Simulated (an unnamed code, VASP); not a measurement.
# Na6Sn2Se7 (C2/c): VASP beside the unnamed code, part 2 of 2

Wanted: the spread between two codes on one cell, functional and k mesh. The structure shown is the start of the unnamed-code relaxation below; VASP solves that cell, so the two are compared at the walk's first step.

VASP 6.6.1 and the unnamed code.

So far: Starting point; the unnamed code: relaxation, PBE.

### 3. VASP: single point, PBE, start cell

Level of this step: PBE; plane waves and PAW (Na_pv, Sn_d, Se) (VASP).

The same cell, functional, mesh and smearing now go to VASP, with its own data sets.

Lines of VASP's logs that name or quote its potential files are left out.

Input file INCAR:

```
SYSTEM = Na6Sn2Se7
PREC = Accurate
ENCUT = 400
EDIFF = 1E-06
NELM = 120
ISMEAR = -1
SIGMA = 0.01
LREAL = .FALSE.
ALGO = Normal
GGA = PE
NBANDS = 136
LORBIT = 11
LWAVE = .FALSE.
LCHARG = .FALSE.
ISIF = 2
LASPH = .TRUE.
GGA_COMPAT = .FALSE.
EFERMI = MIDGAP
KPAR = 4
```

Input file POSCAR:

```
Na6Sn2Se7
1.0
    4.8518200000     -5.6102230000      0.0000000000
    4.8518200000      5.6102230000      0.0000000000
   -4.1450500000      0.0000000000     15.4555870000
Na Sn Se
12 4 14
Direct
    0.4282505626      0.5717495544      0.7500000162
    0.2499631350      0.9595005890      0.0724423796
    0.0404995279      0.7500369819      0.4275576528
    0.5023963853      0.0441210804      0.6379323218
    0.9558790365      0.4976037316      0.8620677106
    0.4976038485      0.9558789196      0.3620677106
    0.0441211973      0.5023962684      0.1379323219
    0.5000001169      0.5000000000      0.5000000162
    0.5000001169      0.5000000000      0.0000000162
    0.7500370988      0.0404994109      0.9275576528
    0.5717496713      0.4282504456      0.2500000162
    0.9595007060      0.2499630181      0.5724423796
    0.2470327110      0.0725896174      0.8645765444
    0.9274104995      0.7529674059      0.6354234880
    0.0725897343      0.2470325941      0.3645765444
    0.7529675228      0.9274103826      0.1354234880
    0.3163459538      0.7692258739      0.8976153737
    0.9513820852      0.0486180317      0.7500000162
    0.2307742430      0.6836541631      0.6023846587
    0.2495100108      0.5181179331      0.3206013463
    0.7692259908      0.3163458368      0.3976153737
    0.1354853203      0.2683770688      0.9840344790
    0.7316230481      0.8645147966      0.5159655535
    0.8645149135      0.7316229312      0.0159655535
    0.2683771858      0.1354852034      0.4840344790
    0.5181180500      0.2495098938      0.8206013463
    0.7504902231      0.4818820669      0.6793986861
    0.4818821838      0.7504901062      0.1793986861
    0.0486181487      0.9513819682      0.2500000162
    0.6836542801      0.2307741261      0.1023846587
```

Input file KPOINTS:

```
Automatic mesh
0
Gamma
4 4 2
0 0 0
```

PAW data sets: Na_pv, Sn_d and Se (PBE family, release 64).

Run with:

```console
> mpirun -np 4 vasp_std
```

Numbers of over 12 decimals in the logs are rounded to 6 here.

Log:

```text
[banner, memory and clock lines left out]
running    4 mpi-ranks, on    1 nodes
 distrk:  each k-point on    1 cores,    4 groups
 distr:  one band on    1 cores,    1 groups

 POSCAR found type information on POSCAR NaSnSe
 POSCAR found :  3 types and      30 ions
|                                                                             |
|               ----> ADVICE to this user running VASP <----                  |
|                                                                             |
|     You have a (more or less) 'large supercell' and for larger cells it     |
|     might be more efficient to use real-space projection operators.         |
|     Therefore, try LREAL= Auto in the INCAR file.                           |
|     Mind: For very accurate calculation, you might also keep the            |
|     reciprocal projection scheme (i.e. LREAL=.FALSE.).                      |
|                                                                             |

 LDA part: xc-table for (Slater+PW92), standard interpolation
 POSCAR, INCAR and KPOINTS ok, starting setup
 FFT: planning ... GRIDC
 FFT: planning ... GRID_SOFT
 FFT: planning ... GRID
 WAVECAR not read
 entering main loop
       N       E                     dE             d eps       ncg     rms          rms(c)
DAV:   1     0.223133307080E+04    0.22313E+04   -0.89153E+04  4032   0.148E+03
DAV:   2     0.248341813261E+03   -0.19830E+04   -0.19164E+04  4064   0.411E+02
DAV:   3    -0.860875656138E+02   -0.33443E+03   -0.32555E+03  4440   0.184E+02
DAV:   4    -0.109835306389E+03   -0.23748E+02   -0.23476E+02  4440   0.457E+01
DAV:   5    -0.110607262727E+03   -0.77196E+00   -0.76852E+00  4336   0.852E+00    0.125E+01
DAV:   6    -0.106382009569E+03    0.42253E+01   -0.62295E+00  5048   0.868E+00    0.814E+00
DAV:   7    -0.105968524550E+03    0.41349E+00   -0.41573E+00  4520   0.418E+00    0.275E+00
DAV:   8    -0.105971529892E+03   -0.30053E-02   -0.36639E-01  4704   0.246E+00    0.116E+00
DAV:   9    -0.105989272588E+03   -0.17743E-01   -0.77520E-02  4288   0.839E-01    0.320E-01
DAV:  10    -0.105991038270E+03   -0.17657E-02   -0.37817E-03  4816   0.224E-01    0.187E-01
DAV:  11    -0.105994662405E+03   -0.36241E-02   -0.42759E-03  4480   0.160E-01    0.650E-02
DAV:  12    -0.105995068383E+03   -0.40598E-03   -0.59240E-04  4392   0.642E-02    0.409E-02
DAV:  13    -0.105995211194E+03   -0.14281E-03   -0.20444E-04  4120   0.304E-02    0.146E-02
DAV:  14    -0.105995239606E+03   -0.28412E-04   -0.38387E-05  4448   0.169E-02    0.107E-02
DAV:  15    -0.105995250772E+03   -0.11166E-04   -0.87509E-06  3248   0.750E-03    0.448E-03
DAV:  16    -0.105995252088E+03   -0.13160E-05   -0.37983E-06  3192   0.492E-03    0.240E-03
DAV:  17    -0.105995252478E+03   -0.39082E-06   -0.90193E-07  2888   0.289E-03
   1 F= -.10599525E+03 E0= -.10599525E+03  d E =0.000000E+00
```

Hardware: 4 MPI ranks of AMD EPYC 9R45 (Zen 5), shared host.

OUTCAR, selected parts (step 3):

```text
ion  position               nearest neighbor table
   1  0.428  0.572  0.750-
   2  0.250  0.960  0.072-
   3  0.040  0.750  0.428-
   4  0.502  0.044  0.638-
   5  0.956  0.498  0.862-
   6  0.498  0.956  0.362-
   7  0.044  0.502  0.138-
   8  0.500  0.500  0.500-
   9  0.500  0.500  0.000-
  10  0.750  0.040  0.928-
  11  0.572  0.428  0.250-
  12  0.960  0.250  0.572-
  13  0.247  0.073  0.865-  17 2.50  26 2.51  22 2.53  18 2.57
  14  0.927  0.753  0.635-  19 2.50  27 2.51  23 2.53  18 2.57
  15  0.073  0.247  0.365-  21 2.50  20 2.51  25 2.53  29 2.57
  16  0.753  0.927  0.135-  30 2.50  28 2.51  24 2.53  29 2.57
  17  0.316  0.769  0.898-  13 2.50
  18  0.951  0.049  0.750-  14 2.57  13 2.57
  19  0.231  0.684  0.602-  14 2.50
  20  0.250  0.518  0.321-  15 2.51
  21  0.769  0.316  0.398-  15 2.50
  22  0.135  0.268  0.984-  13 2.53
  23  0.732  0.865  0.516-  14 2.53
  24  0.865  0.732  0.016-  16 2.53
  25  0.268  0.135  0.484-  15 2.53
  26  0.518  0.250  0.821-  13 2.51
  27  0.750  0.482  0.679-  14 2.51
  28  0.482  0.750  0.179-  16 2.51
  29  0.049  0.951  0.250-  16 2.57  15 2.57
  30  0.684  0.231  0.102-  16 2.50

  LATTYP: Found a base centered monoclinic cell.
 ALAT       =     9.7036400000
 B/A-ratio  =     1.1563130949
 C/A-ratio  =     1.6490480824
 COS(beta)  =    -0.2590369863

 Subroutine GETGRP returns: Found  4 space group operations
 (whereof  2 operations were pure point group operations)

The static configuration has the point symmetry S_2 .
 The point group associated with its full space group is C_2h.

 Found     14 irreducible k-points:

   k-points           NKPTS =     14   k-points in BZ     NKDIM =     14   number of bands    NBANDS=    136

   dimension x,y,z NGX =    48 NGY =   48 NGZ =  108
   dimension x,y,z NGXF=    96 NGYF=   96 NGZF=  216

   ENCUT  =  400.0 eV  29.40 Ry    5.42 a.u.  12.10 12.10 26.09*2*pi/ulx,y,z

   NELECT =     224.0000    total number of electrons

 k-points in reciprocal lattice and weights: Automatic mesh
   0.00000000  0.00000000  0.00000000       0.031
   0.25000000  0.00000000  0.00000000       0.125
   0.50000000  0.00000000  0.00000000       0.062
   0.25000000  0.25000000  0.00000000       0.062
   0.50000000  0.25000000  0.00000000       0.125
  -0.25000000  0.25000000  0.00000000       0.062
   0.50000000  0.50000000  0.00000000       0.031
   0.00000000  0.00000000  0.50000000       0.031
   0.25000000  0.00000000  0.50000000       0.125
[...]
-0.25000000  0.25000000  0.50000000       0.062
   0.50000000  0.50000000  0.50000000       0.031

 average (electrostatic) potential at core
       1 -47.3663       2 -47.4035       3 -47.4035       4 -47.6692       5 -47.6692
       6 -47.6692       7 -47.6692       8 -47.3625       9 -47.3625      10 -47.4035
      11 -47.3663      12 -47.4035      13-105.4425      14-105.4425      15-105.4425
      16-105.4425      17 -55.5081      18 -56.1715      19 -55.5081      20 -55.5311
      21 -55.5081      22 -55.4615      23 -55.4615      24 -55.4615      25 -55.4615
      26 -55.5311      27 -55.5311      28 -55.5311      29 -56.1716      30 -55.5081

 E-fermi :   1.9326

 k-point     1 :       0.0000    0.0000    0.0000
  band No.  band energies     occupation
    ...
    108       0.9141      2.00000
    109       0.9992      2.00000
    110       1.0053      2.00000
    111       1.0354      2.00000
    112       1.1729      2.00000
    113       2.6923      0.00000
    114       3.3743      0.00000
    115       3.7242      0.00000
    116       3.8735      0.00000
    117       4.7280      0.00000
    ...

 k-point     2 :       0.2500    0.0000    0.0000
  band No.  band energies     occupation
    ...
    108       0.8611      2.00000
    109       0.9165      2.00000
    110       0.9655      2.00000
    111       1.0428      2.00000
    112       1.0705      2.00000
    113       3.1487      0.00000
    114       3.4422      0.00000
    115       3.6475      0.00000
    116       3.8246      0.00000
    117       4.7661      0.00000
    ...

 k-point     3 :       0.5000    0.0000    0.0000
  band No.  band energies     occupation
    ...
    108       0.9127      2.00000
    109       0.9367      2.00000
    110       0.9499      2.00000
    111       0.9761      2.00000
    112       1.0907      2.00000
    113       3.3353      0.00000
    114       3.4519      0.00000
    115       3.7104      0.00000
    116       3.8871      0.00000
    117       4.6716      0.00000
    ...

  Total        5.9758415      6.7071083      5.6015885      0.0000000      0.0000000     -0.2286018
  in kB       11.3791375     12.7716085     10.6664887      0.0000000      0.0000000     -0.4353013
  external PRESSURE =      11.6057449 kB  Pullay stress =       0.0000000 kB

  energy-cutoff  :      400.00
  volume of cell :      841.40
      direct lattice vectors                 reciprocal lattice vectors
     4.851820000 -5.610223000  0.000000000     0.103054112 -0.089123017  0.027638190
     4.851820000  5.610223000  0.000000000     0.103054112  0.089123017  0.027638190
    -4.145050000  0.000000000 15.455587000     0.000000000  0.000000000  0.064701522

 POSITION                                       TOTAL-FORCE (eV/Angst)
 -----------------------------------------------------------------------------------
      1.74303      0.80506     11.59169         0.000000      0.019127      0.000000
      5.56782      3.98066      1.11964         0.012955      0.003801      0.019231
      2.06329      3.98066      6.60815        -0.012955      0.003801     -0.019231
      0.00734     -2.57103      9.85962        -0.007859     -0.008083      0.037781
      3.47872     -2.57103     13.32376         0.007859     -0.008083     -0.037781
      5.55125      2.57103      5.59597         0.007859      0.008083     -0.037781
      2.07987      2.57103      2.13183        -0.007859      0.008083      0.037781
      2.77930     -0.00000      7.72779         0.000000      0.000000      0.000000
      4.85182     -0.00000      0.00000         0.000000      0.000000      0.000000
     -0.00923     -3.98066     14.33595        -0.012955     -0.003801     -0.019231
      3.81556     -0.80506      3.86390         0.000000     -0.019127      0.000000
      3.49530     -3.98066      8.84743         0.012955     -0.003801      0.019231
     -2.03296     -0.97866     13.36254        -0.032402     -0.019642     -0.068266
      5.51903     -0.97866      9.82084         0.032402     -0.019642      0.068266
      0.03956      0.97866      5.63474        -0.032402      0.019642     -0.068266
      7.59155      0.97866      2.09305         0.032402      0.019642      0.068266
      1.54634      2.54076     13.87317        -0.133936     -0.194789      0.061763
      1.74303     -5.06471     11.59169         0.000000      0.247416      0.000000
      1.93973      2.54076      9.31021         0.133936     -0.194789     -0.061763
      2.39548      1.50695      4.95508         0.271604      0.081077     -0.096273
      3.61886     -2.54076      6.14538        -0.133936      0.194789      0.061763
     -2.11940      0.74555     15.20883        -0.004414      0.165502      0.164018
      5.60547      0.74555      7.97455         0.004414      0.165502     -0.164018
      7.67800     -0.74555      0.24676         0.004414     -0.165502     -0.164018
     -0.04688     -0.74555      7.48104        -0.004414     -0.165502      0.164018
      0.32296     -1.50695     12.68288         0.271604     -0.081077     -0.096273
      3.16311     -1.50695     10.50051        -0.271604     -0.081077      0.096273
      5.23563      1.50695      2.77271        -0.271604      0.081077      0.096273
      3.81556      5.06471      3.86390         0.000000     -0.247416      0.000000
      4.01225     -2.54076      1.58242         0.133936      0.194789     -0.061763
 -----------------------------------------------------------------------------------
    total drift:                               -0.004267      0.003086     -0.000621

  FREE ENERGIE OF THE ION-ELECTRON SYSTEM (eV)
  ---------------------------------------------------
  free  energy   TOTEN  =      -105.9952524784 eV

  energy  without entropy=     -105.9952524784  energy(sigma->0) =     -105.99525248

 total charge
# of ion       s       p       d       tot
------------------------------------------
    1        0.059   5.982   0.000   6.040
    2        0.048   5.975   0.000   6.023
    3        0.048   5.975   0.000   6.023
    4        0.047   5.972   0.000   6.019
    5        0.047   5.972   0.000   6.019
    6        0.047   5.972   0.000   6.019
    7        0.047   5.972   0.000   6.019
    8        0.051   5.978   0.000   6.028
    9        0.051   5.978   0.000   6.028
   10        0.048   5.975   0.000   6.023
   11        0.059   5.982   0.000   6.040
   12        0.048   5.975   0.000   6.023
   13        1.092   1.125  10.095  12.312
   14        1.092   1.125  10.095  12.312
   15        1.092   1.125  10.095  12.312
   16        1.092   1.125  10.095  12.312
   17        1.452   2.401   0.013   3.866
   18        1.470   2.365   0.022   3.857
   19        1.452   2.401   0.013   3.866
   20        1.455   2.394   0.014   3.863
   21        1.452   2.401   0.013   3.866
   22        1.451   2.411   0.012   3.874
   23        1.451   2.411   0.012   3.874
   24        1.451   2.411   0.012   3.874
   25        1.451   2.411   0.012   3.874
   26        1.455   2.394   0.014   3.863
   27        1.455   2.394   0.014   3.863
   28        1.455   2.394   0.014   3.863
   29        1.470   2.365   0.022   3.857
   30        1.452   2.401   0.013   3.866
--------------------------------------------------
tot         25.337 109.761  40.579 175.676

[... 3 further parts left out ...]
```

The run ends at a pressure of 1.16 GPa, with forces up to 0.30 eV/Å.

### 4. Side by side

Known differences besides the potentials themselves: the data sets hold 388 valence electrons in the unnamed code (on its default PAW (the set named soft_2) files) and 224 in VASP; the cutoff is 420 eV in the unnamed code and 400 eV in VASP. Total energies have different zeros and are not compared.

Forces on 8 of the 30 atoms, those with the largest forces and the largest differences (eV/Å; atoms numbered as in POSCAR):

```
atom        unnamed x, y, z           VASP x, y, z
Se18    0.000, 0.236, 0.000    0.000, 0.247, 0.000
Se19  0.130, -0.188, -0.059  0.134, -0.195, -0.062
Se20   0.263, 0.079, -0.093   0.272, 0.081, -0.096
Se24  0.003, -0.158, -0.157  0.004, -0.166, -0.164
Se26  0.263, -0.079, -0.093  0.272, -0.081, -0.096
Se27  -0.263, -0.079, 0.093  -0.272, -0.081, 0.096
Se28   -0.263, 0.079, 0.093   -0.272, 0.081, 0.096
Se29   0.000, -0.236, 0.000   0.000, -0.247, 0.000
```

The forces differ by 4.0 meV/Å r.m.s., which is 3.8 % of the r.m.s. force of 0.104 eV/Å (both taken over all components).

### 5. Summary of results

| Property | Result |
| --- | --- |
| r.m.s. force difference (single point, PBE, start cell) | 4.0 meV/Å |

In words: The r.m.s. force difference is 4.0 meV/Å (single point, PBE, start cell), within the 12 meV/Å picked in this series as the mark of a large difference. The data sets hold unlike numbers of valence electrons (388 in the unnamed code and 224 in VASP), so part of the differences may come from the potentials. How closely two codes agree says nothing of how well the functional describes the real material.

[Lines on the potential files, build, host, timing and source positions are cut from VASP's logs without a mark.]

[Logs are printed without paths, hosts, clocks, repeated set-up lines and the standing remarks that a program may print on its own settings, such as how far it seeks lower states.]

[Hosts, paths, dates, database ids (printed as entryN), source tags and the programs' standing remarks are cut or masked in the printed files.]

[VASP runs that did not converge can be left out without a line of their own.]
